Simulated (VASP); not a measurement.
# How U changes CoSi, part 2 of 3

Aim: follow the moments and the gap of CoSi as U grows. The start is a cell from a database of measured crystal structures.

VASP 6.6.1, plane waves and PAW; the level of theory is named at each step.

Still holding for the runs below: The k-mesh is coarse for a metal.

So far. Step 2 (Series over U, start order fm, U 0): Energy at zero smearing: -54.73601 eV.

The database entry behind the starting cell differs from later determinations by our own check (0.1 to 0.3 % short, probably kX units), so it need not match the best structure at ambient conditions.

**3. Series over U, start order AFM, U 0**

This step: PBE, spin-polarised from an antiferromagnetic start; plane waves and PAW (Co, Si) (VASP 6.6.1).

The input, INCAR:

```
SYSTEM = CoSi
PREC = Normal
ENCUT = 350
EDIFF = 1E-06
NELM = 150
ISMEAR = 0
SIGMA = 0.05
LREAL = .FALSE.
ALGO = Normal
GGA = PE
NBANDS = 40
ISPIN = 2
MAGMOM = 2 -2 2 -2 0 0 0 0
LASPH = .TRUE.
LMAXMIX = 4
LORBIT = 11
LWAVE = .FALSE.
LCHARG = .FALSE.
AMIX = 0.2
BMIX = 1E-04
AMIX_MAG = 0.8
BMIX_MAG = 1E-04
NEDOS = 1200
```

The input, POSCAR:

```
CoSi
1.0
    4.4380000000      0.0000000000      0.0000000000
    0.0000000000      4.4380000000      0.0000000000
    0.0000000000      0.0000000000      4.4380000000
Co Si
4 4
Direct
    0.8600000000      0.6400000000      0.3600000000
    0.6400000000      0.3600000000      0.8600000000
    0.3600000000      0.8600000000      0.6400000000
    0.1400000000      0.1400000000      0.1400000000
    0.1570000000      0.3430000000      0.6570000000
    0.3430000000      0.6570000000      0.1570000000
    0.6570000000      0.1570000000      0.3430000000
    0.8430000000      0.8430000000      0.8430000000
```

The input, KPOINTS:

```
Automatic mesh
0
Gamma
4 4 4
0 0 0
```

The projector-augmented-wave data sets are Co and Si (PBE family, release 64).

On the command line:

```
$ mpirun -np 1 vasp_std
```

Log:

```text
[... set-up lines as in an earlier step ...]
 entering main loop
       N       E                     dE             d eps       ncg     rms          rms(c)
DAV:   1     0.287000723628E+03    0.28700E+03   -0.16352E+04  4320   0.109E+03
DAV:   2    -0.374498640558E+02   -0.32445E+03   -0.30382E+03  4352   0.284E+02
DAV:   3    -0.590096955974E+02   -0.21560E+02   -0.20634E+02  5144   0.878E+01
DAV:   4    -0.596481853749E+02   -0.63849E+00   -0.63639E+00  5136   0.144E+01
DAV:   5    -0.596707604043E+02   -0.22575E-01   -0.22570E-01  5680   0.254E+00    0.294E+01
DAV:   6    -0.554399757474E+02    0.42308E+01   -0.26086E+01  5384   0.668E+01    0.139E+01
DAV:   7    -0.547932397795E+02    0.64674E+00   -0.35477E+00  5464   0.273E+01    0.988E+00
DAV:   8    -0.547751368261E+02    0.18103E-01   -0.11260E+00  6760   0.127E+01    0.420E+00
DAV:   9    -0.547333985500E+02    0.41738E-01   -0.36949E-01  6512   0.603E+00    0.140E+00
DAV:  10    -0.547374501051E+02   -0.40516E-02   -0.32401E-02  5784   0.222E+00    0.743E-01
DAV:  11    -0.547374446155E+02    0.54896E-05   -0.38117E-03  5248   0.528E-01    0.490E-01
DAV:  12    -0.547376704657E+02   -0.22585E-03   -0.34536E-03  6352   0.565E-01    0.174E-01
DAV:  13    -0.547377697767E+02   -0.99311E-04   -0.61983E-04  6312   0.212E-01    0.931E-02
DAV:  14    -0.547377775179E+02   -0.77412E-05   -0.19284E-04  6600   0.993E-02    0.396E-02
DAV:  15    -0.547377670553E+02    0.10463E-04   -0.41035E-05  5208   0.611E-02    0.249E-02
DAV:  16    -0.547377688800E+02   -0.18248E-05   -0.77412E-06  5096   0.192E-02    0.101E-02
DAV:  17    -0.547377682459E+02    0.63415E-06   -0.14607E-06  2176   0.125E-02
   1 F= -.54737768E+02 E0= -.54736008E+02  d E =-.352061E-02  mag=    -0.0000
```

Wall time 62 s (1 MPI rank of AMD EPYC 7R43, shared host); peak memory 0.15 GiB.

OUTCAR, selected parts (step 3):

```text
 Found     27 irreducible k-points:

   k-points           NKPTS =     27   k-points in BZ     NKDIM =     27   number of bands    NBANDS=     40

   NELECT =      52.0000    total number of electrons

 E-fermi :  12.0548

 spin component 1
 k-point     1 :       0.0000    0.0000    0.0000
  band No.  band energies     occupation
    ...
     23      11.2910      1.00000
     24      11.2910      1.00000
     25      12.0506      0.54793
     26      12.0508      0.54563
     27      12.0510      0.54341
     28      14.5197      0.00000
     29      14.5197      0.00000
     30      14.5197      0.00000
     31      14.9842      0.00000
     32      14.9842      0.00000
    ...

 k-point     2 :       0.2500    0.0000    0.0000
  band No.  band energies     occupation
    ...
     22      11.1875      1.00000
     23      11.2996      1.00000
     24      11.4133      1.00000
     25      11.7344      1.00000
     26      11.8856      1.00000
     27      12.7927      0.00000
     28      13.6821      0.00000
     29      13.7104      0.00000
     30      13.9716      0.00000
     31      14.4392      0.00000
    ...

 k-point     3 :       0.0000    0.2500    0.0000
  band No.  band energies     occupation
    ...
     22      11.1875      1.00000
     23      11.2996      1.00000
     24      11.4133      1.00000
     25      11.7344      1.00000
     26      11.8856      1.00000
     27      12.7927      0.00000
     28      13.6821      0.00000
     29      13.7104      0.00000
     30      13.9716      0.00000
     31      14.4392      0.00000
    ...

 k-point     4 :       0.0000    0.0000    0.2500
  band No.  band energies     occupation
    ...
     22      11.1875      1.00000
     23      11.2996      1.00000
     24      11.4133      1.00000
     25      11.7344      1.00000
     26      11.8856      1.00000
     27      12.7927      0.00000
     28      13.6821      0.00000
     29      13.7104      0.00000
     30      13.9716      0.00000
     31      14.4392      0.00000
    ...

  Total       -0.4008101     -0.4007980     -0.4008136      0.0000000      0.0000000      0.0000000
  in kB       -7.3466165     -7.3463940     -7.3466811      0.0000000      0.0000000      0.0000000
  external PRESSURE =      -7.3465638 kB  Pullay stress =       0.0000000 kB

 POSITION                                       TOTAL-FORCE (eV/Angst)
 -----------------------------------------------------------------------------------
      3.81668      2.84032      1.59768        -0.157406      0.157416     -0.157366
      2.84032      1.59768      3.81668         0.157406     -0.157416     -0.157366
      1.59768      3.81668      2.84032        -0.157406     -0.157416      0.157366
      0.62132      0.62132      0.62132         0.157406      0.157416      0.157366
      0.69677      1.52223      2.91577         0.019561     -0.019563      0.019595
      1.52223      2.91577      0.69677        -0.019561      0.019563      0.019595
      2.91577      0.69677      1.52223         0.019561      0.019563     -0.019595
      3.74123      3.74123      3.74123        -0.019561     -0.019563     -0.019595
 -----------------------------------------------------------------------------------
    total drift:                                0.000001      0.000004     -0.000000

  FREE ENERGIE OF THE ION-ELECTRON SYSTEM (eV)
  ---------------------------------------------------
  free  energy   TOTEN  =       -54.7377682459 eV

  energy  without entropy=      -54.7342476366  energy(sigma->0) =      -54.73600794

 magnetization (x)
# of ion       s       p       d       tot
------------------------------------------
    1       -0.000  -0.000   0.000   0.000
    2        0.000   0.000  -0.000  -0.000
    3       -0.000  -0.000   0.000   0.000
    4        0.000   0.000  -0.000  -0.000
    5        0.000   0.000   0.000   0.000
    6       -0.000  -0.000   0.000  -0.000
    7        0.000   0.000   0.000   0.000
    8       -0.000  -0.000   0.000  -0.000
--------------------------------------------------
tot          0.000   0.000   0.000   0.000

[... 8 parts as in an earlier step ...]

[... 5 further parts left out ...]
```

Force by atom:

```csv
atom,x (eV/Å),y (eV/Å),z (eV/Å),size
Co1,-0.157,0.157,-0.157,0.273
Co2,0.157,-0.157,-0.157,0.273
Co3,-0.157,-0.157,0.157,0.273
Co4,0.157,0.157,0.157,0.273
Si5,0.020,-0.020,0.020,0.034
Si6,-0.020,0.020,0.020,0.034
Si7,0.020,0.020,-0.020,0.034
Si8,-0.020,-0.020,-0.020,0.034
```

Energy at zero smearing: -54.73601 eV.

The run ends at a pressure of -0.73 GPa, with forces up to 0.27 eV/Å.

**4. Series over U, start order fm, U 2**

This step: PBE, DFT+U (Co d 2 eV), spin-polarised from a ferromagnetic start; plane waves and PAW (Co, Si) (VASP 6.6.1).

Edit INCAR of step 3 so:

```diff
@@ -12,3 +12,9 @@
 ISPIN = 2
-MAGMOM = 2 -2 2 -2 0 0 0 0
+MAGMOM = 2 2 2 2 0 0 0 0
+LDAU = .TRUE.
+LDAUTYPE = 2
+LDAUL = 2 -1
+LDAUU = 2 0
+LDAUJ = 0 0
+LDAUPRINT = 1
 LASPH = .TRUE.
```

POSCAR is that of step 3.

KPOINTS is that of step 3.

On the command line:

```
$ mpirun -np 1 vasp_std
```

Log:

```text
[... set-up lines as in an earlier step ...]
 entering main loop
       N       E                     dE             d eps       ncg     rms          rms(c)
DAV:   1     0.295410866455E+03    0.29541E+03   -0.16582E+04  1760   0.110E+03
DAV:   2    -0.286742261076E+02   -0.32409E+03   -0.30299E+03  1784   0.284E+02
DAV:   3    -0.502631590476E+02   -0.21589E+02   -0.20658E+02  2112   0.891E+01
DAV:   4    -0.508515237750E+02   -0.58836E+00   -0.58635E+00  2048   0.139E+01
[...]
DAV:  18    -0.475286625406E+02   -0.45709E-05   -0.13567E-05  2208   0.361E-02    0.762E-03
DAV:  19    -0.475286637161E+02   -0.11755E-05   -0.42915E-06  1408   0.243E-02    0.363E-03
DAV:  20    -0.475286642707E+02   -0.55456E-06   -0.11961E-06   928   0.957E-03
   1 F= -.47528664E+02 E0= -.47526940E+02  d E =-.344867E-02  mag=    -0.0001
```

It took 38 s on 1 MPI rank; peak memory 0.12 GiB.

Parts of OUTCAR (step 4):

```text
  Total       -2.6415096     -2.6415096     -2.6415096      0.0000000      0.0000000      0.0000000
  in kB      -48.4173355    -48.4173355    -48.4173355      0.0000000      0.0000000      0.0000000
  external PRESSURE =     -48.4173355 kB  Pullay stress =       0.0000000 kB

 POSITION                                       TOTAL-FORCE (eV/Angst)
 -----------------------------------------------------------------------------------
      3.81668      2.84032      1.59768        -0.112273      0.112273     -0.112273
      2.84032      1.59768      3.81668         0.112273     -0.112273     -0.112273
      1.59768      3.81668      2.84032        -0.112273     -0.112273      0.112273
      0.62132      0.62132      0.62132         0.112273      0.112273      0.112273
      0.69677      1.52223      2.91577         0.038116     -0.038116      0.038116
      1.52223      2.91577      0.69677        -0.038116      0.038116      0.038116
      2.91577      0.69677      1.52223         0.038116      0.038116     -0.038116
      3.74123      3.74123      3.74123        -0.038116     -0.038116     -0.038116
 -----------------------------------------------------------------------------------
    total drift:                                0.000001      0.000004     -0.000000

  FREE ENERGIE OF THE ION-ELECTRON SYSTEM (eV)
  ---------------------------------------------------
  free  energy   TOTEN  =       -47.5286642707 eV

  energy  without entropy=      -47.5252155958  energy(sigma->0) =      -47.52693993

 magnetization (x)
# of ion       s       p       d       tot
------------------------------------------
    1       -0.000   0.000  -0.000  -0.000
    2       -0.000   0.000  -0.000  -0.000
    3       -0.000   0.000  -0.000  -0.000
    4       -0.000   0.000  -0.000  -0.000
    5        0.000   0.000   0.000   0.000
    6        0.000   0.000   0.000   0.000
    7        0.000   0.000   0.000   0.000
    8        0.000   0.000   0.000   0.000
--------------------------------------------------
tot          0.000   0.000  -0.000  -0.000

[... 2 parts as in an earlier step ...]

[... 1 further part left out ...]
[key lines of the parts left out:]
E-fermi :  11.8804
```

A U on the itinerant d states of such a compound is hard to justify; it moves the bands at the Fermi level.

Energy at zero smearing: -47.52694 eV.

**5. Series over U, start order AFM, U 2**

This step: PBE, DFT+U (Co d 2 eV), spin-polarised from an antiferromagnetic start; plane waves and PAW (Co, Si) (VASP 6.6.1).

Edit INCAR of step 4 so:

```diff
@@ -12,3 +12,3 @@
 ISPIN = 2
-MAGMOM = 2 2 2 2 0 0 0 0
+MAGMOM = 2 -2 2 -2 0 0 0 0
 LDAU = .TRUE.
```

POSCAR is that of step 4.

KPOINTS is that of step 4.

On the command line:

```
$ mpirun -np 1 vasp_std
```

Log:

```text
[... set-up lines as in an earlier step ...]
 entering main loop
       N       E                     dE             d eps       ncg     rms          rms(c)
DAV:   1     0.294478756201E+03    0.29448E+03   -0.16445E+04  4320   0.110E+03
DAV:   2    -0.286941789455E+02   -0.32317E+03   -0.30289E+03  4360   0.283E+02
DAV:   3    -0.507923597982E+02   -0.22098E+02   -0.21221E+02  5152   0.902E+01
DAV:   4    -0.513960284892E+02   -0.60367E+00   -0.60187E+00  5024   0.142E+01
[...]
DAV:  20    -0.475286629118E+02   -0.37434E-05   -0.17284E-05  5240   0.368E-02    0.425E-03
DAV:  21    -0.475286639339E+02   -0.10221E-05   -0.33973E-06  2168   0.180E-02    0.199E-03
DAV:  22    -0.475286642566E+02   -0.32273E-06   -0.19124E-06  2752   0.931E-03
   1 F= -.47528664E+02 E0= -.47526940E+02  d E =-.344844E-02  mag=    -0.0000
```

It took 85 s on 1 MPI rank; peak memory 0.15 GiB.

Parts of OUTCAR (step 5):

```text
  Total       -2.6387732     -2.6389422     -2.6388228      0.0000000      0.0000000      0.0000000
  in kB      -48.3671781    -48.3702759    -48.3680883      0.0000000      0.0000000      0.0000000
  external PRESSURE =     -48.3685141 kB  Pullay stress =       0.0000000 kB

 POSITION                                       TOTAL-FORCE (eV/Angst)
 -----------------------------------------------------------------------------------
      3.81668      2.84032      1.59768        -0.112267      0.112280     -0.112271
      2.84032      1.59768      3.81668         0.112267     -0.112280     -0.112271
      1.59768      3.81668      2.84032        -0.112267     -0.112280      0.112271
      0.62132      0.62132      0.62132         0.112267      0.112280      0.112271
      0.69677      1.52223      2.91577         0.038146     -0.038151      0.038148
      1.52223      2.91577      0.69677        -0.038146      0.038151      0.038148
      2.91577      0.69677      1.52223         0.038146      0.038151     -0.038148
      3.74123      3.74123      3.74123        -0.038146     -0.038151     -0.038148
 -----------------------------------------------------------------------------------
    total drift:                                0.000001      0.000004     -0.000000

  FREE ENERGIE OF THE ION-ELECTRON SYSTEM (eV)
  ---------------------------------------------------
  free  energy   TOTEN  =       -47.5286642566 eV

  energy  without entropy=      -47.5252158141  energy(sigma->0) =      -47.52694004

 magnetization (x)
# of ion       s       p       d       tot
------------------------------------------
    1        0.000  -0.000   0.001   0.001
    2       -0.000   0.000  -0.001  -0.001
    3        0.000  -0.000   0.001   0.001
    4       -0.000   0.000  -0.001  -0.001
    5       -0.000   0.000   0.000   0.000
    6        0.000  -0.000   0.000  -0.000
    7       -0.000   0.000   0.000   0.000
    8        0.000  -0.000   0.000  -0.000
--------------------------------------------------
tot          0.000   0.000   0.000   0.000

[... 2 parts as in an earlier step ...]

[... 1 further part left out ...]
[key lines of the parts left out:]
E-fermi :  11.8804
```

Energy at zero smearing: -47.52694 eV.

The run ends at a pressure of -4.84 GPa, with forces up to 0.19 eV/Å.

**6. Series over U, start order fm, U 4**

This step: PBE, DFT+U (Co d 4 eV), spin-polarised from a ferromagnetic start; plane waves and PAW (Co, Si) (VASP 6.6.1).

Edit INCAR of step 5 so:

```diff
@@ -12,3 +12,3 @@
 ISPIN = 2
-MAGMOM = 2 -2 2 -2 0 0 0 0
+MAGMOM = 2 2 2 2 0 0 0 0
 LDAU = .TRUE.
@@ -16,3 +16,3 @@
 LDAUL = 2 -1
-LDAUU = 2 0
+LDAUU = 4 0
 LDAUJ = 0 0
```

POSCAR is that of step 5.

KPOINTS is that of step 5.

On the command line:

```
$ mpirun -np 1 vasp_std
```

Log:

```text
[... set-up lines as in an earlier step ...]
 entering main loop
       N       E                     dE             d eps       ncg     rms          rms(c)
DAV:   1     0.302236360300E+03    0.30224E+03   -0.16687E+04  1760   0.110E+03
DAV:   2    -0.203639706954E+02   -0.32260E+03   -0.30256E+03  1784   0.283E+02
DAV:   3    -0.424686684237E+02   -0.22105E+02   -0.21219E+02  2096   0.911E+01
DAV:   4    -0.430286575239E+02   -0.55999E+00   -0.55828E+00  2064   0.137E+01
[...]
DAV:   8    -0.406014531253E+02    0.25610E-01   -0.64576E-01  2656   0.753E+00    0.498E+00
DAV:   9    -0.406247634960E+02   -0.23310E-01   -0.19465E-01  2256   0.461E+00    0.202E+00
DAV:  10    -0.406602107710E+02   -0.35447E-01   -0.35140E-02  2352   0.232E+00    0.102E+00
[... 108 further cycles ...]
DAV: 119    -0.407173985897E+02   -0.16784E-03   -0.39490E-05  2552   0.533E-02    0.331E-01
DAV: 120    -0.407176241495E+02   -0.22556E-03   -0.88207E-06  2160   0.526E-02    0.301E-01
DAV: 121    -0.407176883883E+02   -0.64239E-04   -0.29752E-05  2496   0.793E-02    0.290E-01
DAV: 122    -0.407171549573E+02    0.53343E-03   -0.46952E-05  2760   0.126E-01    0.352E-01
[...]
DAV: 126    -0.407187166555E+02   -0.36820E-03   -0.31746E-04  2656   0.328E-01    0.318E-02
DAV: 127    -0.407187243222E+02   -0.76667E-05   -0.80111E-05  1960   0.709E-02    0.309E-02
DAV: 128    -0.407187238928E+02    0.42938E-06   -0.15232E-06  1128   0.109E-02
   1 F= -.40718724E+02 E0= -.40716288E+02  d E =-.487140E-02  mag=     3.9921
```

It took 4.3 min on 1 MPI rank; peak memory 0.12 GiB.

OUTCAR, selected parts (step 6):

```text
  Total        1.3103124      1.3103124      1.3103124      0.0000000      0.0000000      0.0000000
  in kB       24.0172638     24.0172638     24.0172638      0.0000000      0.0000000      0.0000000
  external PRESSURE =      24.0172638 kB  Pullay stress =       0.0000000 kB

 POSITION                                       TOTAL-FORCE (eV/Angst)
 -----------------------------------------------------------------------------------
      3.81668      2.84032      1.59768         0.030302     -0.030302      0.030302
      2.84032      1.59768      3.81668        -0.030302      0.030302      0.030302
      1.59768      3.81668      2.84032         0.030302      0.030302     -0.030302
      0.62132      0.62132      0.62132        -0.030302     -0.030302     -0.030302
      0.69677      1.52223      2.91577        -0.037830      0.037830     -0.037830
      1.52223      2.91577      0.69677         0.037830     -0.037830     -0.037830
      2.91577      0.69677      1.52223        -0.037830     -0.037830      0.037830
      3.74123      3.74123      3.74123         0.037830      0.037830      0.037830
 -----------------------------------------------------------------------------------
    total drift:                               -0.000003     -0.000001     -0.000000

  FREE ENERGIE OF THE ION-ELECTRON SYSTEM (eV)
  ---------------------------------------------------
  free  energy   TOTEN  =       -40.7187238928 eV

  energy  without entropy=      -40.7138524963  energy(sigma->0) =      -40.71628819

 magnetization (x)
# of ion       s       p       d       tot
------------------------------------------
    1        0.001  -0.013   1.109   1.098
    2        0.001  -0.013   1.109   1.098
    3        0.001  -0.013   1.109   1.098
    4        0.001  -0.013   1.109   1.098
    5        0.003  -0.018   0.000  -0.016
    6        0.003  -0.018   0.000  -0.016
    7        0.003  -0.018   0.000  -0.016
    8        0.003  -0.018   0.000  -0.016
--------------------------------------------------
tot          0.016  -0.124   4.435   4.327

[... 2 parts as in an earlier step ...]

[... 1 further part left out ...]
[key lines of the parts left out:]
E-fermi :  12.6406
```

The magnetic state follows from one typed start and may not be the lowest. A U on the itinerant d states of such a compound is hard to justify; it moves the bands at the Fermi level and favours large moments.

Spin moment in the PAW sphere by atom:

```csv
atom,spin moment in the PAW sphere (μB)
Co1,1.10
Co2,1.10
Co3,1.10
Co4,1.10
Si5,-0.02
Si6,-0.02
Si7,-0.02
Si8,-0.02
```

Energy at zero smearing: -40.71629 eV.

(Continued in part 3 of 3.)

[Lines on the potential files, build, host, timing and source positions are cut from VASP's logs without a mark.]

[Logs are printed without paths, hosts, clocks, repeated set-up lines and the standing remarks that a program may print on its own settings, such as how far it seeks lower states.]

[Hosts, paths, dates, database ids (printed as entryN), source tags and the programs' standing remarks are cut or masked in the printed files.]

[In band tables of VASP the shares of atoms and orbitals are scaled to a sum of 1 inside the atoms' spheres.]

[Runs that stopped without an error message from VASP are left out.]
